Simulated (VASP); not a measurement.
# Dielectric function of KF (Carobbiite), part 2 of 2

What does the band structure of KF (Carobbiite) give for its optical response? The cell is of the rock-salt type, one of the forms listed for this formula. The start is a cell from a database of measured crystal structures.

VASP 6.6.1; PBE; plane waves and PAW (K_sv, F).

So far, gap on the k-mesh (eV): step 2 (ground state) 6.17.

### 4. Static response with local fields

Perturbation theory (LEPSILON) gives the dielectric tensor with local fields, and the Born charges.

File INCAR:

```
SYSTEM = KF
PREC = Accurate
ENCUT = 520
EDIFF = 1E-08
NELM = 100
ISMEAR = 0
SIGMA = 0.01
LREAL = .FALSE.
ALGO = Normal
GGA = PE
NBANDS = 14
LWAVE = .FALSE.
LCHARG = .FALSE.
KPAR = 4
LEPSILON = .TRUE.
```

File POSCAR:

```
KF
1.0
    0.0000000000      2.6718500000      2.6718500000
    2.6718500000      0.0000000000      2.6718500000
    2.6718500000      2.6718500000      0.0000000000
K F
1 1
Direct
    0.0000000000      0.0000000000      0.0000000000
    0.5000000000      0.5000000000      0.5000000000
```

File KPOINTS:

```
Automatic mesh
0
Gamma
11 11 11
0 0 0
```

The projector-augmented-wave data sets are K_sv and F (PBE family, release 64).

Started as:

```console
$ mpirun -np 4 vasp_std
```

The log of the run:

```text
[... set-up lines as in an earlier step ...]
 entering main loop
       N       E                     dE             d eps       ncg     rms          rms(c)
DAV:   1     0.116443096320E+03    0.11644E+03   -0.83321E+03  1576   0.111E+03
DAV:   2    -0.454980187327E+01   -0.12099E+03   -0.11081E+03  2038   0.298E+02
DAV:   3    -0.942118916925E+01   -0.48714E+01   -0.48491E+01  1982   0.550E+01
DAV:   4    -0.955188395097E+01   -0.13069E+00   -0.13067E+00  2136   0.815E+00
DAV:   5    -0.955359596871E+01   -0.17120E-02   -0.17120E-02  2054   0.857E-01    0.633E+00
DAV:   6    -0.831980130848E+01    0.12338E+01   -0.37053E+00  1718   0.158E+01    0.396E+00
DAV:   7    -0.829141024638E+01    0.28391E-01   -0.79984E-02  1952   0.242E+00    0.227E+00
DAV:   8    -0.828792683313E+01    0.34834E-02   -0.54016E-02  1712   0.241E+00    0.207E-01
DAV:   9    -0.828948097920E+01   -0.15541E-02   -0.50537E-03  2018   0.589E-01    0.122E-01
DAV:  10    -0.828995796031E+01   -0.47698E-03   -0.59711E-04  1816   0.209E-01    0.610E-02
DAV:  11    -0.829010929366E+01   -0.15133E-03   -0.16302E-04  1616   0.103E-01    0.189E-02
DAV:  12    -0.829010351841E+01    0.57752E-05   -0.22129E-05  1946   0.412E-02    0.413E-03
DAV:  13    -0.829010409564E+01   -0.57723E-06   -0.39128E-06  1664   0.173E-02    0.309E-03
DAV:  14    -0.829010400941E+01    0.86228E-07   -0.41079E-07  1952   0.629E-03    0.589E-04
DAV:  15    -0.829010401150E+01   -0.20964E-08   -0.18392E-08  1714   0.127E-03
   1 F= -.82901040E+01 E0= -.82901040E+01  d E =-.190292E-48
 Linear response reoptimize wavefunctions to high precision
DAV:   1    -0.829010401175E+01   -0.24943E-09   -0.21203E-09  1508   0.438E-04
DAV:   2    -0.829010401183E+01   -0.78671E-10   -0.13247E-10  1168   0.952E-05
 Linear response G [H, r] |phi>, progress :
  Direction:   1
       N       E                     dE             d eps       ncg     rms
RMM:   1    -0.509751793902E+02   -0.50975E+02    0.33398E+02  2682   0.101E+02
RMM:   2    -0.528600660291E+02   -0.18849E+01   -0.44759E+00  2741   0.179E+01
RMM:   3    -0.531638156890E+02   -0.30375E+00   -0.12616E+00  3493   0.516E+00
RMM:   4    -0.532094905170E+02   -0.45675E-01   -0.24255E-01  3636   0.171E+00
RMM:   5    -0.532201012736E+02   -0.10611E-01   -0.63542E-02  3727   0.769E-01
RMM:   6    -0.532223052511E+02   -0.22040E-02   -0.20210E-02  3720   0.384E-01
RMM:   7    -0.532229777448E+02   -0.67249E-03   -0.89990E-03  3716   0.199E-01
RMM:   8    -0.532231593867E+02   -0.18164E-03   -0.30687E-03  3738   0.108E-01
RMM:   9    -0.532232238922E+02   -0.64506E-04   -0.41920E-04  3783   0.556E-02
RMM:  10    -0.532232429078E+02   -0.19016E-04   -0.34317E-03  3666   0.297E-02
RMM:  11    -0.532232488443E+02   -0.59365E-05   -0.61929E-04  3500   0.164E-02
RMM:  12    -0.532232508771E+02   -0.20328E-05   -0.93303E-04  3368   0.920E-03
RMM:  13    -0.532232515857E+02   -0.70861E-06   -0.10254E-03  3280   0.524E-03
RMM:  14    -0.532232519098E+02   -0.32411E-06   -0.44896E-04  3088   0.313E-03
RMM:  15    -0.532232518855E+02    0.24293E-07   -0.54945E-04  2853   0.191E-03
RMM:  16    -0.532232519008E+02   -0.15293E-07   -0.24689E-04  2649   0.117E-03
RMM:  17    -0.532232519610E+02   -0.60242E-07   -0.22979E-04  2458   0.771E-04
RMM:  18    -0.532232519284E+02    0.32657E-07   -0.14066E-04  2289   0.525E-04
RMM:  19    -0.532232519523E+02   -0.23914E-07   -0.12738E-04  2166   0.379E-04
RMM:  20    -0.532232519390E+02    0.13295E-07   -0.72054E-05  2037   0.289E-04
RMM:  21    -0.532232519487E+02   -0.97144E-08   -0.62409E-05  1990   0.232E-04
RMM:  22    -0.532232519488E+02   -0.10900E-09   -0.47318E-05  1917   0.195E-04
RMM:  23    -0.532232519507E+02   -0.18851E-08   -0.32180E-05  1876   0.169E-04
RMM:  24    -0.532232519488E+02    0.18938E-08   -0.19096E-05  1796   0.152E-04
RMM:  25    -0.532232519547E+02   -0.59361E-08   -0.19988E-05  1744   0.142E-04
RMM:  26    -0.532232519506E+02    0.41767E-08   -0.11375E-05  1686   0.135E-04
RMM:  27    -0.532232519530E+02   -0.24734E-08   -0.11026E-05  1660   0.130E-04
RMM:  28    -0.532232519430E+02    0.10051E-07   -0.77216E-06  1558   0.127E-04
RMM:  29    -0.532232519484E+02   -0.54266E-08   -0.56047E-06  1502   0.126E-04
 Linear response G [H, r] |phi>, progress :
  Direction:   2
       N       E                     dE             d eps       ncg     rms
RMM:   1    -0.494174716360E+02   -0.49417E+02    0.34402E+02  2725   0.101E+02
RMM:   2    -0.510158983122E+02   -0.15984E+01   -0.36886E+00  2724   0.175E+01
RMM:   3    -0.512319616891E+02   -0.21606E+00   -0.10081E+00  3523   0.491E+00
RMM:   4    -0.512665134152E+02   -0.34552E-01   -0.20430E-01  3689   0.157E+00
RMM:   5    -0.512748070565E+02   -0.82936E-02   -0.58965E-02  3804   0.720E-01
RMM:   6    -0.512770250632E+02   -0.22180E-02   -0.20837E-02  3796   0.364E-01
RMM:   7    -0.512776940847E+02   -0.66902E-03   -0.11341E-02  3857   0.195E-01
RMM:   8    -0.512779378189E+02   -0.24373E-03   -0.67944E-04  3860   0.934E-02
RMM:   9    -0.512779898449E+02   -0.52026E-04    0.54937E-05  3880   0.497E-02
RMM:  10    -0.512780066888E+02   -0.16844E-04   -0.70312E-04  3750   0.255E-02
RMM:  11    -0.512780122287E+02   -0.55399E-05    0.18175E-04  3568   0.135E-02
RMM:  12    -0.512780136744E+02   -0.14457E-05    0.40461E-05  3448   0.760E-03
RMM:  13    -0.512780141563E+02   -0.48188E-06   -0.58292E-05  3372   0.442E-03
RMM:  14    -0.512780145026E+02   -0.34632E-06    0.12218E-04  3143   0.269E-03
RMM:  15    -0.512780144560E+02    0.46558E-07   -0.69607E-05  2888   0.166E-03
RMM:  16    -0.512780144704E+02   -0.14351E-07    0.19750E-05  2660   0.110E-03
RMM:  17    -0.512780145175E+02   -0.47160E-07   -0.17430E-05  2473   0.748E-04
RMM:  18    -0.512780144986E+02    0.18971E-07    0.43475E-05  2290   0.542E-04
RMM:  19    -0.512780145135E+02   -0.14956E-07    0.12511E-05  2185   0.417E-04
RMM:  20    -0.512780145128E+02    0.75046E-09    0.18577E-06  2104   0.335E-04
RMM:  21    -0.512780145204E+02   -0.76242E-08   -0.24727E-05  2042   0.282E-04
RMM:  22    -0.512780145224E+02   -0.20062E-08    0.50948E-06  1998   0.250E-04
RMM:  23    -0.512780145103E+02    0.12095E-07   -0.61417E-06  1950   0.227E-04
RMM:  24    -0.512780145182E+02   -0.78758E-08    0.48810E-06  1864   0.213E-04
RMM:  25    -0.512780145163E+02    0.18324E-08   -0.89948E-07  1809   0.204E-04
RMM:  26    -0.512780145184E+02   -0.20959E-08    0.88245E-06  1735   0.197E-04
RMM:  27    -0.512780145154E+02    0.29973E-08    0.46428E-06  1666   0.193E-04
RMM:  28    -0.512780144983E+02    0.17097E-07    0.66999E-06  1602   0.191E-04
 Linear response G [H, r] |phi>, progress :
  Direction:   3
       N       E                     dE             d eps       ncg     rms
[...]
RMM:   9    -0.130194871229E+00   -0.63723E-07   -0.15505E-06  3452   0.144E-03
RMM:  10    -0.130194883421E+00   -0.12192E-07   -0.68691E-07  3379   0.614E-04
RMM:  11    -0.130194885354E+00   -0.19330E-08   -0.19720E-07  3237   0.275E-04
RMM:  12    -0.130194885720E+00   -0.36639E-09   -0.88433E-08  2989   0.128E-04
 change of polarisation eV/A/(eV/A) component  1 :     0.260     0.016     0.011
 dielectric tensor                  component  1 :     2.235     0.074     0.053
 Linear response to external field (no local field effect), progress :
  Direction:   2
       N       E                     dE             d eps       ncg     rms          rms(c)
RMM:   1    -0.108221842966E+00   -0.10822E+00   -0.17459E-01  3550   0.249E+00
RMM:   2    -0.110132712561E+00   -0.19109E-02   -0.14889E-02  3027   0.601E-01
RMM:   3    -0.111491605804E+00   -0.13589E-02   -0.23528E-03  3501   0.200E-01
RMM:   4    -0.111690349204E+00   -0.19874E-03   -0.33619E-04  3744   0.754E-02
RMM:   5    -0.111717831065E+00   -0.27482E-04   -0.62651E-05  3735   0.310E-02
RMM:   6    -0.111722919113E+00   -0.50880E-05   -0.11534E-05  3712   0.131E-02
RMM:   7    -0.111723797589E+00   -0.87848E-06   -0.22723E-06  3556   0.589E-03
RMM:   8    -0.111723999463E+00   -0.20187E-06   -0.13386E-06  3620   0.285E-03
RMM:   9    -0.111724039325E+00   -0.39862E-07   -0.13245E-06  3514   0.119E-03
RMM:  10    -0.111724047033E+00   -0.77087E-08   -0.37625E-07  3452   0.513E-04
RMM:  11    -0.111724048364E+00   -0.13309E-08   -0.25955E-07  3315   0.233E-04
RMM:  12    -0.111724048636E+00   -0.27144E-09   -0.51369E-08  3029   0.112E-04
 change of polarisation eV/A/(eV/A) component  2 :     0.016     0.223    -0.016
 dielectric tensor                  component  2 :     0.074     2.060    -0.074
 Linear response to external field (no local field effect), progress :
  Direction:   3
       N       E                     dE             d eps       ncg     rms          rms(c)
RMM:   1    -0.104029966015E+00   -0.10403E+00   -0.16226E-01  3422   0.247E+00
RMM:   2    -0.104973018257E+00   -0.94305E-03   -0.15496E-02  2961   0.557E-01
RMM:   3    -0.106278714864E+00   -0.13057E-02   -0.25082E-03  3298   0.184E-01
RMM:   4    -0.106472994375E+00   -0.19428E-03   -0.36363E-04  3503   0.697E-02
RMM:   5    -0.106499854896E+00   -0.26861E-04   -0.66563E-05  3287   0.292E-02
RMM:   6    -0.106505036571E+00   -0.51817E-05   -0.12404E-05  3205   0.124E-02
RMM:   7    -0.106505930707E+00   -0.89414E-06   -0.25882E-06  3078   0.560E-03
RMM:   8    -0.106506127950E+00   -0.19724E-06   -0.10706E-06  3090   0.261E-03
RMM:   9    -0.106506167349E+00   -0.39399E-07   -0.73188E-07  2999   0.111E-03
RMM:  10    -0.106506174361E+00   -0.70120E-08   -0.53226E-07  2890   0.486E-04
RMM:  11    -0.106506175871E+00   -0.15099E-08   -0.14104E-07  2705   0.230E-04
RMM:  12    -0.106506176236E+00   -0.36552E-09   -0.81706E-08  2512   0.114E-04
 change of polarisation eV/A/(eV/A) component  3 :     0.011    -0.016     0.213
 dielectric tensor                  component  3 :     0.053    -0.074     2.010
 Linear response to external field, progress :
  Direction:   1
       N       E                     dE             d eps       ncg     rms          rms(c)
RMM:   1    -0.112696457884E+00   -0.11270E+00   -0.18952E-01  7809   0.251E+00
RMM:   2    -0.114411109521E+00   -0.17147E-02   -0.16804E-02  6722   0.599E-01    0.646E-01
RMM:   3    -0.106486909241E+00    0.79242E-02   -0.11334E-02  6485   0.701E-01    0.311E-01
RMM:   4    -0.109732042710E+00   -0.32451E-02   -0.42940E-03  6719   0.485E-01    0.115E-01
RMM:   5    -0.113801389405E+00   -0.40693E-02   -0.98426E-04  7399   0.204E-01    0.208E-02
RMM:   6    -0.114220387581E+00   -0.41900E-03   -0.20433E-04  7878   0.665E-02    0.132E-02
RMM:   7    -0.114474663892E+00   -0.25428E-03   -0.36039E-05  7842   0.278E-02    0.330E-03
RMM:   8    -0.114473238047E+00    0.14258E-05   -0.70049E-06  8190   0.110E-02    0.136E-03
RMM:   9    -0.114481694106E+00   -0.84561E-05   -0.16992E-06  8515   0.461E-03    0.995E-04
RMM:  10    -0.114483116075E+00   -0.14220E-05   -0.62773E-07  8302   0.201E-03    0.638E-04
RMM:  11    -0.114486735450E+00   -0.36194E-05   -0.25964E-07  8048   0.101E-03    0.132E-04
RMM:  12    -0.114485967838E+00    0.76761E-06   -0.51494E-07  7812   0.451E-04    0.197E-05
RMM:  13    -0.114486000071E+00   -0.32232E-07   -0.14631E-07  6872   0.206E-04    0.112E-05
RMM:  14    -0.114486116804E+00   -0.11673E-06   -0.89948E-08  6225   0.109E-04    0.135E-05
RMM:  15    -0.114486042665E+00    0.74138E-07   -0.14235E-08  5071   0.656E-05    0.317E-06
 change of polarisation eV/A/(eV/A) component  1 :     0.207     0.009     0.004
 dielectric tensor                  component  1 :     1.982     0.042     0.018
 Linear response to external field, progress :
  Direction:   2
       N       E                     dE             d eps       ncg     rms          rms(c)
RMM:   1    -0.112699281022E+00   -0.11270E+00   -0.18955E-01  7831   0.252E+00
RMM:   2    -0.114412595663E+00   -0.17133E-02   -0.16792E-02  6747   0.602E-01    0.646E-01
RMM:   3    -0.106485362264E+00    0.79272E-02   -0.11333E-02  6505   0.702E-01    0.311E-01
RMM:   4    -0.109730707740E+00   -0.32453E-02   -0.42991E-03  6740   0.485E-01    0.115E-01
RMM:   5    -0.113800803651E+00   -0.40701E-02   -0.98098E-04  7427   0.205E-01    0.208E-02
RMM:   6    -0.114221500745E+00   -0.42070E-03   -0.20840E-04  7922   0.672E-02    0.132E-02
RMM:   7    -0.114474780033E+00   -0.25328E-03   -0.35443E-05  7879   0.280E-02    0.333E-03
RMM:   8    -0.114473463044E+00    0.13170E-05   -0.73307E-06  8239   0.111E-02    0.135E-03
RMM:   9    -0.114481606134E+00   -0.81431E-05   -0.79823E-08  8567   0.465E-03    0.102E-03
RMM:  10    -0.114482947910E+00   -0.13418E-05   -0.18826E-06  8366   0.200E-03    0.680E-04
RMM:  11    -0.114486945349E+00   -0.39974E-05   -0.52543E-07  8100   0.102E-03    0.203E-04
RMM:  12    -0.114485998221E+00    0.94713E-06   -0.40470E-07  7995   0.460E-04    0.273E-05
RMM:  13    -0.114486019673E+00   -0.21452E-07   -0.17490E-07  7081   0.207E-04    0.158E-05
RMM:  14    -0.114486113894E+00   -0.94221E-07   -0.59324E-08  6297   0.107E-04    0.163E-05
RMM:  15    -0.114486079903E+00    0.33991E-07   -0.11832E-08  5289   0.650E-05    0.708E-06
 change of polarisation eV/A/(eV/A) component  2 :     0.005     0.207    -0.002
 dielectric tensor                  component  2 :     0.022     1.982    -0.009
 Linear response to external field, progress :
  Direction:   3
       N       E                     dE             d eps       ncg     rms          rms(c)
RMM:   1    -0.112699893091E+00   -0.11270E+00   -0.18955E-01  7831   0.252E+00
RMM:   2    -0.114412701302E+00   -0.17128E-02   -0.16792E-02  6746   0.602E-01    0.646E-01
RMM:   3    -0.106485386841E+00    0.79273E-02   -0.11333E-02  6507   0.702E-01    0.311E-01
RMM:   4    -0.109730706393E+00   -0.32453E-02   -0.42990E-03  6740   0.485E-01    0.115E-01
RMM:   5    -0.113800810538E+00   -0.40701E-02   -0.98099E-04  7429   0.205E-01    0.208E-02
RMM:   6    -0.114221490111E+00   -0.42068E-03   -0.20839E-04  7922   0.672E-02    0.132E-02
RMM:   7    -0.114474740140E+00   -0.25325E-03   -0.36044E-05  7878   0.280E-02    0.333E-03
RMM:   8    -0.114473475441E+00    0.12647E-05   -0.39013E-06  8244   0.111E-02    0.135E-03
RMM:   9    -0.114481607751E+00   -0.81323E-05   -0.89977E-07  8548   0.466E-03    0.101E-03
RMM:  10    -0.114482926564E+00   -0.13188E-05   -0.10075E-06  8349   0.203E-03    0.668E-04
RMM:  11    -0.114486887864E+00   -0.39613E-05   -0.11470E-07  8108   0.103E-03    0.190E-04
RMM:  12    -0.114485962150E+00    0.92571E-06   -0.39179E-07  7954   0.463E-04    0.237E-05
RMM:  13    -0.114486007198E+00   -0.45049E-07   -0.89203E-08  7069   0.211E-04    0.126E-05
RMM:  14    -0.114486133070E+00   -0.12587E-06   -0.67481E-08  6412   0.110E-04    0.163E-05
RMM:  15    -0.114486057992E+00    0.75078E-07   -0.19850E-08  5170   0.652E-05    0.261E-06
 change of polarisation eV/A/(eV/A) component  3 :    -0.001     0.003     0.207
 dielectric tensor                  component  3 :    -0.003     0.016     1.982
 Born effective charges drift removed
```

Elapsed: 3.1 min, on 4 MPI ranks of AMD EPYC 7R43, shared host; peak memory 1.1 GiB; 12 min of CPU time.

Parts of OUTCAR (step 4):

```text
The static configuration has the point symmetry O_h .

 Found     56 irreducible k-points:

   k-points           NKPTS =     56   k-points in BZ     NKDIM =     56   number of bands    NBANDS=     14

   NELECT =      16.0000    total number of electrons

  Total        0.3387405      0.3387405      0.3387405      0.0000000     -0.0000000     -0.0000000
  in kB       14.2269404     14.2269404     14.2269404      0.0000000     -0.0000000     -0.0000000
  external PRESSURE =      14.2269404 kB  Pullay stress =       0.0000000 kB

 POSITION                                       TOTAL-FORCE (eV/Angst)
 -----------------------------------------------------------------------------------
      0.00000      0.00000      0.00000         0.000000     -0.000000     -0.000000
      2.67185      2.67185      2.67185        -0.000000      0.000000      0.000000
 -----------------------------------------------------------------------------------
    total drift:                                0.000000      0.000000      0.000000

 MACROSCOPIC STATIC DIELECTRIC TENSOR (including local field effects in DFT)
 ------------------------------------------------------
           1.982366     0.000000    -0.000000
           0.000000     1.982366     0.000000
          -0.000000     0.000000     1.982366
 ------------------------------------------------------

 PIEZOELECTRIC TENSOR (including local field effects)  for field in x, y, z        (C/m^2)
          XX          YY          ZZ          XY          YZ          ZX
  --------------------------------------------------------------------------------
  x     0.00000     0.00000     0.00000     0.00000     0.00000     0.00000
  y     0.00000     0.00000     0.00000     0.00000     0.00000     0.00000
  z     0.00000     0.00000     0.00000     0.00000     0.00000     0.00000

 BORN EFFECTIVE CHARGES (including local field effects) (in |e|, cummulative output)
 ---------------------------------------------------------------------------------
 ion    1
    1     1.13711     0.00000    -0.00000
    2     0.00000     1.13711     0.00000
    3     0.00000     0.00000     1.13711
 ion    2
    1    -1.13711     0.00000     0.00000
    2     0.00000    -1.13711    -0.00000
    3    -0.00000    -0.00000    -1.13711

[... 8 parts as in an earlier step ...]
```

Energies printed during the response cycles are not total energies of the cell.

Numbers from this step:

```
Fermi energy : -2.704 eV
pressure     : 1.423 GPa
```

Electronic dielectric tensor with local fields:

```
1.98 0.00 0.00
0.00 1.98 0.00
0.00 0.00 1.98
```

Born effective charge (e), principal values of the symmetric part by kind of site:

```tsv
atom	atoms with these values	low	middle	high	mean
K1	1	1.14	1.14	1.14	1.14
F2	1	-1.14	-1.14	-1.14	-1.14
```

In full for K1:

```
1.14 0.00 0.00
0.00 1.14 0.00
0.00 0.00 1.14
```

The mean electronic (clamped-ion) dielectric constant is 1.98.

### 5. What came out

```yaml
pbe_independent_particles: eps xx at zero frequency 2.07, centre of weight of eps2 xx, over the range kept, at 17.47 eV, mesh 11×11×11
pbe_with_local_fields: eps 1.98, 1.98, 1.98
```

Local fields, and the bands above those summed, take the mean static value from 2.07 to 1.98. Excitons and quasiparticle shifts are absent, so the onset tends to lie too low and its shape can differ.

[Lines on the potential files, build, host, timing and source positions are cut from VASP's logs without a mark.]

[Logs are printed without paths, hosts, clocks, repeated set-up lines and the standing remarks that a program may print on its own settings, such as how far it seeks lower states.]

[Hosts, paths, dates, database ids (printed as entryN), source tags and the programs' standing remarks are cut or masked in the printed files.]
